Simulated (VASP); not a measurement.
# IrOs (P-6m2) in VASP: further runs

IrOs is run at these levels: r2SCAN; tasks: single point.

Program: VASP 6.6.1. These are calculated values, not measurements. Logs are shortened: lines on timing, memory, paths and dates and some standing lists are left out, and cuts for length are marked.

## 1. The cell of the first run

Symmetry: P-6m2, No. 187, hexagonal system. Conventional cell: a = 2.707 Å, b = 2.707 Å, c = 4.382 Å, α = 90.00°, β = 90.00°, γ = 120.00°. Within 3.5 Å of Os (site symmetry -6m2) lie 6 Ir at 2.69 Å and 6 Os at 2.71 Å. Ir (site symmetry -6m2) has 6 Os at 2.69 Å and 6 Ir at 2.71 Å within 3.5 Å.

## 2. Single point, r2SCAN (biaxial strain in the a-b plane: -1.0 %)

The input, POSCAR:

```
IrOs
1.0
    2.7073575324      0.0000000000      0.0000000000
   -1.3536787662      2.3446404002      0.0000000000
    0.0000000000      0.0000000000      4.3818377986
Os Ir
1 1
Direct
    0.3333333333      0.6666666667      0.0000000000
    0.6666666667      0.3333333333      0.5000000000
```

The input, INCAR.step1:

```
SYSTEM = IrOs
PREC = Accurate
ENCUT = 520
ISMEAR = 0
SIGMA = 0.1
LREAL = .False.
LASPH = .True.
NELM = 60
NBANDS = 16
GGA = PE
ALGO = Normal
EDIFF = 1E-4
LWAVE = .True.
LCHARG = .False.
```

The input, INCAR.step2:

```
SYSTEM = IrOs
PREC = Accurate
ENCUT = 520
EDIFF = 1E-7
ISMEAR = 0
SIGMA = 0.1
LREAL = .False.
LASPH = .True.
NELM = 60
ALGO = Normal
ISIF = 2
LWAVE = .False.
LCHARG = .True.
METAGGA = R2SCAN
LMIXTAU = .True.
LELF = .True.
LVHAR = .True.
NBANDS = 16
ISTART = 1
```

The input, KPOINTS:

```
regular mesh
0
Gamma
  18 18 10
  0 0 0
```

Potentials or basis: VASP PAW PBE potentials, release 64 (Os, Ir).

On the command line:

```bash
$ cat potpaw_PBE.64/Os/POTCAR potpaw_PBE.64/Ir/POTCAR > POTCAR
$ cp INCAR.step1 INCAR
$ mpirun -np 1 vasp_std > vasp.out
$ cp INCAR.step2 INCAR
$ mpirun -np 1 vasp_std > vasp.out
```

OUTCAR:

```text
SYSTEM = IrOs
   PREC = Accurate
   ENCUT = 520
   EDIFF = 1E-7
   ISMEAR = 0
   LREAL = .False.
   LASPH = .True.
   NELM = 60
   ISIF = 2
   METAGGA = R2SCAN
   ISTART = 1

 ion  position               nearest neighbor table
   1  0.333  0.667  0.000-   2 2.69   2 2.69   2 2.69   2 2.69   2 2.69   2 2.69
   2  0.667  0.333  0.500-   1 2.69   1 2.69   1 2.69   1 2.69   1 2.69   1 2.69

  LATTYP: Found a hexagonal cell.
 ALAT       =     2.7073575324
 C/A-ratio  =     1.6184924769

  Lattice vectors:

 A1 = (   2.7073575324,   0.0000000000,   0.0000000000)
 A2 = (  -1.3536787662,   2.3446404002,   0.0000000000)
 A3 = (   0.0000000000,   0.0000000000,   4.3818377986)

Analysis of symmetry for initial positions (statically):
=====================================================================
 Subroutine PRICEL returns:
 Original cell was already a primitive cell.

 Routine SETGRP: Setting up the symmetry group for a
 hexagonal supercell.

 Subroutine GETGRP returns: Found 12 space group operations
 (whereof 12 operations were pure point group operations)
 out of a pool of 24 trial point group operations.

The static configuration has the point symmetry D_3h.

Analysis of symmetry for dynamics (positions and initial velocities):
=====================================================================
 Subroutine PRICEL returns:
 Original cell was already a primitive cell.

 Routine SETGRP: Setting up the symmetry group for a
 hexagonal supercell.

 Subroutine GETGRP returns: Found 12 space group operations
 (whereof 12 operations were pure point group operations)
 out of a pool of 24 trial point group operations.

The dynamic configuration has the point symmetry D_3h.

 Subroutine INISYM returns: Found 12 space group operations
 (whereof 12 operations are pure point group operations),
 and found     1 'primitive' translations

----------------------------------------------------------------------------------------

                                     Primitive cell

  volume of cell :      27.8149

  direct lattice vectors                    reciprocal lattice vectors
     2.707357532  0.000000000  0.000000000     0.369363849  0.213252318  0.000000000
    -1.353678766  2.344640400  0.000000000     0.000000000  0.426504636  0.000000000
     0.000000000  0.000000000  4.381837799     0.000000000  0.000000000  0.228214746

  length of vectors
[... 74 lines left out ...]
   ISTART =      1    job   : 0-new  1-cont  2-samecut
   ICHARG =      0    charge: 1-file 2-atom 10-const
   ISPIN  =      1    spin polarized calculation?
   LNONCOLLINEAR =      F non collinear calculations
   LSORBIT =      F    spin-orbit coupling
   LASPH  =      T    aspherical Exc in radial PAW
   ENCUT  =  520.0 eV  38.22 Ry    6.18 a.u.   5.03  5.03  8.15*2*pi/ulx,y,z
   NELM   =     60;   NELMIN=  2; NELMDL=  0     # of ELM steps
   EDIFF  = 0.1E-06   stopping-criterion for ELM
   LREAL  =      F    real-space projection
   EDIFFG = 0.1E-05   stopping-criterion for IOM
   NSW    =      0    number of steps for IOM
   IBRION =     -1    ionic relax: 0-MD 1-quasi-New 2-CG
   NFREE  =      0    steps in history (QN), initial steepest desc. (CG)
   ISIF   =      2    stress and relaxation
   ISYM   =      2    0-nonsym 1-usesym 2-fastsym
   POTIM  = 0.5000    time-step for ionic-motion
   TEBEG  =    0.0;   TEEND  =   0.0 temperature during run
   PSTRESS=    0.0 pullay stress
   NELECT =      17.0000    total number of electrons
   NUPDOWN=      -1.0000    fix difference up-down
   EMIN   =  10.00;   EMAX   =-10.00  energy-range for DOS
   EFERMI =   0.00;   METHOD = LEGACY
   ISMEAR =     0;   SIGMA  =   0.10  broadening in eV -4-tet -1-fermi 0-gaus
   EFERMI_NEDOS =   21; number of points for ismear=-14 and -15
   IALGO  =     38    algorithm
   IMIX   =      4    mixing-type and parameters
     AMIX     =   0.40;   BMIX     =  1.00
     AMIX_MAG =   1.60;   BMIX_MAG =  1.00
  volume/ion in A,a.u.               =      13.91        93.85
  Fermi-wavevector in a.u.,A,eV,Ry     =   1.389308  2.625411 26.261635  1.930176
  Thomas-Fermi vector in A             =   2.513351
   LORBIT       =      0    0 simple, 1 ext, 2 COOP (PROOUT), +10 PAW based schemes
   METAGGA = R2SCAN    functional components
   LHFCALC =     F    Hartree Fock is set to
   AEXX    =    0.0000 exact exchange contribution
   IVDW    =     0    specifies the selected vdW correction
   LEPSILON=     F    determine dielectric tensor
   LRPA    =     F    only Hartree local field effects (RPA)
 non-spin polarized calculation
 Gauss-broadening in eV      SIGMA  =   0.10
  energy-cutoff  :      520.00
  volume of cell :       27.81
 maximum number of plane-waves:       772
   NGX = 11   NGY = 11   NGZ = 17

 number of electron      17.0000000 magnetization

 Free energy of the ion-electron system (eV)
  ---------------------------------------------------
  ext. energy  EPLUGINS =         0.00000000
  ---------------------------------------------------
  free energy    TOTEN  =      -105.28133680 eV

  energy without entropy =     -105.27536062  energy(sigma->0) =     -105.27834871

 E-fermi :  10.1539     XC(G=0): -15.4478

 val. band max:       10.1495771582   @ k =   0.3333   0.2222   0.0000
 cond. band min:      10.1561489878   @ k =   0.3333   0.2222   0.1000
 fundamental gap:      0.0065718297
 Fermi energy:        10.1538971078

 k-point     1 :       0.0000    0.0000    0.0000
  band No.  band energies     occupation
      1      -1.7043      2.00000
      2       1.4950      2.00000
      3       6.1340      2.00000
      4       6.1340      2.00000
      5       6.2464      2.00000
      6       7.3168      2.00000
[... 433 lines left out ...]
      3       2.9626      2.00000
      4       5.7826      2.00000
      5       5.9985      2.00000
      6       6.6310      2.00000
[... 8 lines left out ...]
     15      21.8564      0.00000
     16      24.8116      0.00000

 [... further k-points ...]
[... 5 lines left out ...]
  --------------------------------------------------------------------------------------
  -------------------------------------------------------------------------------------
  Total        1.8204449      1.8204449      0.4202565     -0.0000000      0.0000000      0.0000000
  in kB      104.8600269    104.8600269     24.2073272     -0.0000000      0.0000000      0.0000000
  external PRESSURE =      77.9757936 kB  Pullay stress =       0.0000000 kB

 VOLUME and BASIS-vectors are now :
 -----------------------------------------------------------------------------
  energy-cutoff  :      520.00
  volume of cell :       27.81
      direct lattice vectors                 reciprocal lattice vectors
     2.707357532  0.000000000  0.000000000     0.369363849  0.213252318  0.000000000
    -1.353678766  2.344640400  0.000000000     0.000000000  0.426504636  0.000000000
     0.000000000  0.000000000  4.381837799     0.000000000  0.000000000  0.228214746

 POSITION                                       TOTAL-FORCE (eV/Angst)
 -----------------------------------------------------------------------------------
     -0.00000      1.56309      0.00000        -0.000000      0.000000      0.000000
      1.35368      0.78155      2.19092         0.000000      0.000000      0.000000
 -----------------------------------------------------------------------------------
    total drift:                               -0.000000      0.000000      0.000000

  FREE ENERGIE OF THE ION-ELECTRON SYSTEM (eV)
  ---------------------------------------------------
  free  energy   TOTEN  =      -105.2813367965 eV

  energy  without entropy=     -105.2753606170  energy(sigma->0) =     -105.27834871
```

OUTCAR.step1:

```text
SYSTEM = IrOs
   PREC = Accurate
   ENCUT = 520
   ISMEAR = 0
   LREAL = .False.
   LASPH = .True.
[... 678 lines left out ...]
     -0.00000      1.56309      0.00000        -0.000000      0.000000      0.000000
      1.35368      0.78155      2.19092         0.000000     -0.000000      0.000000
 -----------------------------------------------------------------------------------
    total drift:                               -0.000000      0.000000      0.000000

  FREE ENERGIE OF THE ION-ELECTRON SYSTEM (eV)
  ---------------------------------------------------
  free  energy   TOTEN  =       -19.9948784114 eV

  energy  without entropy=      -19.9885668536  energy(sigma->0) =      -19.99172263
```

Run time: 3.6 min. Hardware: 1 thread of Intel Xeon Platinum 8488C (Sapphire Rapids), shared host; peak memory 0.24 GiB.

Results:

| Property | Result |
| --- | --- |
| Free energy | -105.2813 eV |
| Pressure | 7.8 GPa |
| Band gap on the k mesh | zero (an odd number of electrons rules out a gap without spin polarisation) |

Stress tensor (GPa, compression positive):
```
10.49  0.00  0.00
 0.00 10.49  0.00
 0.00  0.00  2.42
```

Levels at points of the mesh, in eV from the Fermi level:
```
           k point  band 6  band 7  band 8  band 9  band 10  band 11
(0.00, 0.00, 0.00)   -2.84   -2.84   -2.30   -2.30    -0.74     0.97
(0.50, 0.00, 0.00)   -3.52   -2.83    0.82    1.73     2.42     3.61
(0.00, 0.00, 0.50)   -4.23   -3.71   -3.71   -0.38    -0.38     0.50
(0.50, 0.00, 0.50)   -1.42   -1.01   -0.53    0.92     2.35     2.42
```

Caveat: the cell differs from its parent crystal (biaxial strain in the a-b plane: -1.0 %); the stress differs along the axes, from 2 to 10 GPa; the PAW data sets were made with another functional, which shifts forces and pressure a little; spin-orbit coupling is left out, which moves the levels of the heavy elements.

## 3. Single point, r2SCAN

This run uses another cell than the first one, of 14.11 Å³/atom.

The input, POSCAR:

```
IrOs
1.0
    2.7347045782      0.0000000000      0.0000000000
   -1.3673522891      2.3683236366      0.0000000000
    0.0000000000      0.0000000000      4.3557035772
Os Ir
1 1
Direct
    0.3333333333      0.6666666667      0.0000000000
    0.6666666667      0.3333333333      0.5000000000
```

INCAR.step1 is that of step 2.

The input, INCAR.step2:

```
SYSTEM = IrOs
PREC = Accurate
ENCUT = 520
EDIFF = 1E-6
ISMEAR = 0
SIGMA = 0.1
LREAL = .False.
LASPH = .True.
NELM = 60
ALGO = Normal
ISIF = 2
LWAVE = .False.
LCHARG = .False.
METAGGA = R2SCAN
LMIXTAU = .True.
NBANDS = 16
ISTART = 1
```

The input, KPOINTS:

```
Automatic mesh
0
Gamma
  18 18 10
  0 0 0
```

Potentials or basis: VASP PAW PBE potentials, release 64 (Os, Ir).

On the command line:

```bash
$ cat potpaw_PBE.64/Os/POTCAR potpaw_PBE.64/Ir/POTCAR > POTCAR
$ cp INCAR.step1 INCAR
$ mpirun -np 1 vasp_std > vasp.out
$ cp INCAR.step2 INCAR
$ mpirun -np 1 vasp_std > vasp.out
```

OUTCAR:

```text
SYSTEM = IrOs
   PREC = Accurate
   ENCUT = 520
   EDIFF = 1E-6
   ISMEAR = 0
   LREAL = .False.
   LASPH = .True.
   NELM = 60
   ISIF = 2
   METAGGA = R2SCAN
   ISTART = 1

 ion  position               nearest neighbor table
   1  0.333  0.667  0.000-   2 2.69   2 2.69   2 2.69   2 2.69   2 2.69   2 2.69
   2  0.667  0.333  0.500-   1 2.69   1 2.69   1 2.69   1 2.69   1 2.69   1 2.69

  LATTYP: Found a hexagonal cell.
 ALAT       =     2.7347045782
 C/A-ratio  =     1.5927510459

  Lattice vectors:

 A1 = (   2.7347045782,   0.0000000000,   0.0000000000)
[... 627 lines left out ...]
      5       5.7708      2.00000
      6       6.5373      2.00000
[... 8 lines left out ...]
     15      21.6442      0.00000
     16      24.3908      0.00000

 [... further k-points ...]
[... 5 lines left out ...]
  --------------------------------------------------------------------------------------
  -------------------------------------------------------------------------------------
  Total        0.3093429      0.3093429      0.3441179     -0.0000000     -0.0000000      0.0000000
  in kB       17.5687542     17.5687542     19.5437575     -0.0000000     -0.0000000      0.0000000
  external PRESSURE =      18.2270887 kB  Pullay stress =       0.0000000 kB

 VOLUME and BASIS-vectors are now :
 -----------------------------------------------------------------------------
  energy-cutoff  :      520.00
  volume of cell :       28.21
      direct lattice vectors                 reciprocal lattice vectors
     2.734704578  0.000000000  0.000000000     0.365670211  0.211119795  0.000000000
    -1.367352289  2.368323637  0.000000000     0.000000000  0.422239589  0.000000000
     0.000000000  0.000000000  4.355703577     0.000000000  0.000000000  0.229584034

 POSITION                                       TOTAL-FORCE (eV/Angst)
 -----------------------------------------------------------------------------------
     -0.00000      1.57888      0.00000         0.000000     -0.000000      0.000000
      1.36735      0.78944      2.17785        -0.000000      0.000000      0.000000
 -----------------------------------------------------------------------------------
    total drift:                               -0.000000      0.000000      0.000000

  FREE ENERGIE OF THE ION-ELECTRON SYSTEM (eV)
  ---------------------------------------------------
  free  energy   TOTEN  =      -105.3004789921 eV

  energy  without entropy=     -105.2946733312  energy(sigma->0) =     -105.29757616
```

OSZICAR.step1:

```text
N       E                     dE             d eps       ncg     rms          rms(c)
DAV:   1     0.119128541786E+03    0.11913E+03   -0.75509E+03  7104   0.101E+03
DAV:   2    -0.170866124544E+02   -0.13622E+03   -0.12071E+03  7128   0.307E+02
DAV:   3    -0.212639240263E+02   -0.41773E+01   -0.40902E+01  9872   0.551E+01
DAV:   4    -0.212994633419E+02   -0.35539E-01   -0.35529E-01  7736   0.487E+00
DAV:   5    -0.213000789546E+02   -0.61561E-03   -0.61559E-03 10016   0.646E-01    0.226E+01
DAV:   6    -0.203255988626E+02    0.97448E+00   -0.11082E+00  9432   0.141E+01    0.102E+01
DAV:   7    -0.203354030700E+02   -0.98042E-02   -0.11428E+00 11040   0.137E+01    0.376E+00
DAV:   8    -0.200351321832E+02    0.30027E+00   -0.64467E-01 10496   0.123E+01    0.107E+00
DAV:   9    -0.200315101305E+02    0.36221E-02   -0.31104E-02  7744   0.172E+00    0.477E-01
DAV:  10    -0.200291265982E+02    0.23835E-02   -0.31695E-03  9744   0.739E-01    0.182E-01
DAV:  11    -0.200289992600E+02    0.12734E-03   -0.10348E-04  5808   0.118E-01    0.707E-02
DAV:  12    -0.200290055622E+02   -0.63022E-05   -0.18188E-05  4600   0.393E-02
   1 F= -.20029006E+02 E0= -.20025914E+02  d E =-.618411E-02
```

Wall time 2.8 min (1 thread of Intel Xeon Platinum 8488C (Sapphire Rapids), shared host); peak memory 0.23 GiB.

What came out:

```yaml
Free_energy: -105.3005 eV
Pressure: 1.8 GPa
Band_gap_on_the_k_mesh: zero (an odd number of electrons rules out a gap without spin polarisation)
```

Stress tensor (GPa, compression positive):
```
1.76 0.00 0.00
0.00 1.76 0.00
0.00 0.00 1.95
```

Caveat: the PAW data sets were made with another functional, which shifts forces and pressure a little; spin-orbit coupling is left out, which moves the levels of the heavy elements.

## 4. Single point, r2SCAN

This run uses another cell than the first one, of 14.11 Å³/atom.

POSCAR, as its differences from that of step 3:

```diff
@@ -3,3 +3,3 @@
     2.7347045782      0.0000000000      0.0000000000
-   -1.3673522891      2.3683236366      0.0000000000
+   -1.3673522891      2.3683236365      0.0000000000
     0.0000000000      0.0000000000      4.3557035772
```

The input, INCAR.step1:

```
  ALGO = Normal
  EDIFF = 1E-4
  ENCUT = 520
  GGA = PE
  ISMEAR = 0
  LASPH = T
  LCHARG = F
  LREAL = F
  LWAVE = T
  NBANDS = 16
  NELM = 80
  PREC = Accurate
  SIGMA = 0.1
```

The input, INCAR.step2:

```
  ALGO = Normal
  EDIFF = 1E-6
  ENCUT = 520
  ISIF = 2
  ISMEAR = 0
  ISTART = 1
  LASPH = T
  LCHARG = F
  LMIXTAU = T
  LREAL = F
  LWAVE = F
  METAGGA = R2SCAN
  NBANDS = 16
  NELM = 80
  PREC = Accurate
  SIGMA = 0.1
```

The input, KPOINTS:

```
k-points
0
Gamma
  18 18 10
```

On the command line:

```bash
$ cat potpaw_PBE.64/Os/POTCAR potpaw_PBE.64/Ir/POTCAR > POTCAR
$ cp INCAR.step1 INCAR
$ mpirun -np 1 vasp_std > vasp.out
$ cp INCAR.step2 INCAR
$ mpirun -np 1 vasp_std > vasp.out
```

Run time: 2.7 min. Hardware: 1 thread of Intel Xeon Platinum 8488C (Sapphire Rapids), shared host; peak memory 0.23 GiB.

The run converged. Its results:

```yaml
Free_energy: -105.3005 eV
Pressure: 1.8 GPa
Band_gap_on_the_k_mesh: zero (an odd number of electrons rules out a gap without spin polarisation)
```

Stress tensor (GPa, compression positive):
```
1.76 0.00 0.00
0.00 1.76 0.00
0.00 0.00 1.95
```

Levels at points of the mesh, in eV from the Fermi level:
```
           k point  band 6  band 7  band 8  band 9  band 10  band 11
(0.00, 0.00, 0.00)   -2.79   -2.79   -2.42   -2.42    -0.56     0.91
(0.50, 0.00, 0.00)   -3.39   -2.69    0.67    1.74     2.23     3.45
(0.00, 0.00, 0.50)   -4.07   -3.74   -3.74   -0.37    -0.37     0.45
(0.50, 0.00, 0.50)   -1.49   -1.02   -0.55    0.79     2.23     2.28
```

Caveat: the PAW data sets were made with another functional, which shifts forces and pressure a little; spin-orbit coupling is left out, which moves the levels of the heavy elements.

## 5. Single point, r2SCAN

This run uses another cell than the first one, of 14.11 Å³/atom.

The input, POSCAR:

```
IrOs
1.0
    2.7347045778      0.0000000000      0.0000000000
   -1.3673522889      2.3683236363      0.0000000000
    0.0000000000      0.0000000000      4.3557035772
Os Ir
1 1
Direct
    0.3333333333      0.6666666667      0.0000000000
    0.6666666667      0.3333333333      0.5000000000
```

The input, INCAR.step1:

```
SYSTEM = IrOs
PREC = Accurate
ENCUT = 620
ISMEAR = 0
SIGMA = 0.1
LREAL = .False.
LASPH = .True.
NELM = 120
NBANDS = 24
GGA = PE
ALGO = Normal
EDIFF = 1E-5
LWAVE = .True.
LCHARG = .False.
GGA_COMPAT = .False.
```

The input, INCAR.step2:

```
SYSTEM = IrOs
PREC = Accurate
ENCUT = 620
EDIFF = 1E-6
ISMEAR = 0
SIGMA = 0.1
LREAL = .False.
LASPH = .True.
NELM = 120
ALGO = Normal
ISIF = 2
LWAVE = .False.
LCHARG = .False.
METAGGA = R2SCAN
LMIXTAU = .True.
NBANDS = 24
ISTART = 1
GGA_COMPAT = .False.
```

The input, KPOINTS:

```
Automatic mesh
0
Gamma
  18 18 10
  0 0 0
```

Potentials or basis: VASP PAW PBE potentials, release 64 (Os_sv_GW, Ir_sv_GW).

On the command line:

```bash
$ cat potpaw_PBE.64/Os_sv_GW/POTCAR potpaw_PBE.64/Ir_sv_GW/POTCAR > POTCAR
$ cp INCAR.step1 INCAR
$ mpirun -np 1 vasp_std > vasp.out
$ cp INCAR.step2 INCAR
$ mpirun -np 1 vasp_std > vasp.out
```

Wall time 15 min (1 thread of AMD EPYC 7R43 (Zen 3), shared host); peak memory 0.31 GiB.

The run converged. Its results:

| Property | Result |
| --- | --- |
| Free energy | -106.9362 eV |
| Pressure | -0.8 GPa |
| Band gap on the k mesh | zero (an odd number of electrons rules out a gap without spin polarisation) |

Levels at points of the mesh, in eV from the Fermi level:
| k point | band 13 | band 14 | band 15 | band 16 | band 17 | band 18 | band 19 | band 20 |
| --- | --- | --- | --- | --- | --- | --- | --- | --- |
| (0.00, 0.00, 0.00) | -3.66 | -2.78 | -2.78 | -2.42 | -2.42 | -0.58 | 0.92 | 0.92 |
| (0.50, 0.00, 0.00) | -3.55 | -3.39 | -2.68 | 0.68 | 1.76 | 2.25 | 3.46 | 5.21 |
| (0.00, 0.00, 0.50) | -4.24 | -4.06 | -3.73 | -3.73 | -0.37 | -0.37 | 0.47 | 0.47 |
| (0.50, 0.00, 0.50) | -2.48 | -1.49 | -1.03 | -0.57 | 0.80 | 2.25 | 2.28 | 2.78 |

Caveat: the PAW data sets were made with another functional, which shifts forces and pressure a little; spin-orbit coupling is left out, which moves the levels of the heavy elements.

## 6. Summary

```csv
potentials or basis,cell,cutoff (eV),gap on the mesh (eV),pressure (GPa)
"VASP PAW PBE potentials, release 64 (Os, Ir)","a = 2.707, b = 2.707, c = 4.382 Å, angles 90.0, 90.0, 120.0°, 2 atoms",520,none,7.8
"VASP PAW PBE potentials, release 64 (Os, Ir)","a = 2.735, b = 2.735, c = 4.356 Å, angles 90.0, 90.0, 120.0°, 2 atoms",520,none,1.8
"VASP PAW PBE potentials, release 64 (Os_sv_GW, Ir_sv_GW)","a = 2.735, b = 2.735, c = 4.356 Å, angles 90.0, 90.0, 120.0°, 2 atoms",620,none,-0.8
```

Alike in all rows: task single point; level r2SCAN; no spin polarisation; k mesh 18 × 18 × 10; smearing gaussian 0.1 eV.

Caveats: the PAW data sets were made with another functional, which shifts forces and pressure a little; spin-orbit coupling is left out, which moves the levels of the heavy elements; the stress differs along the axes, from 2 to 10 GPa (at least some runs).

Absolute energies hang on the potentials; compare differences alone.

The gap in the log of VASP goes by the Fermi energy; the results here count the filled bands.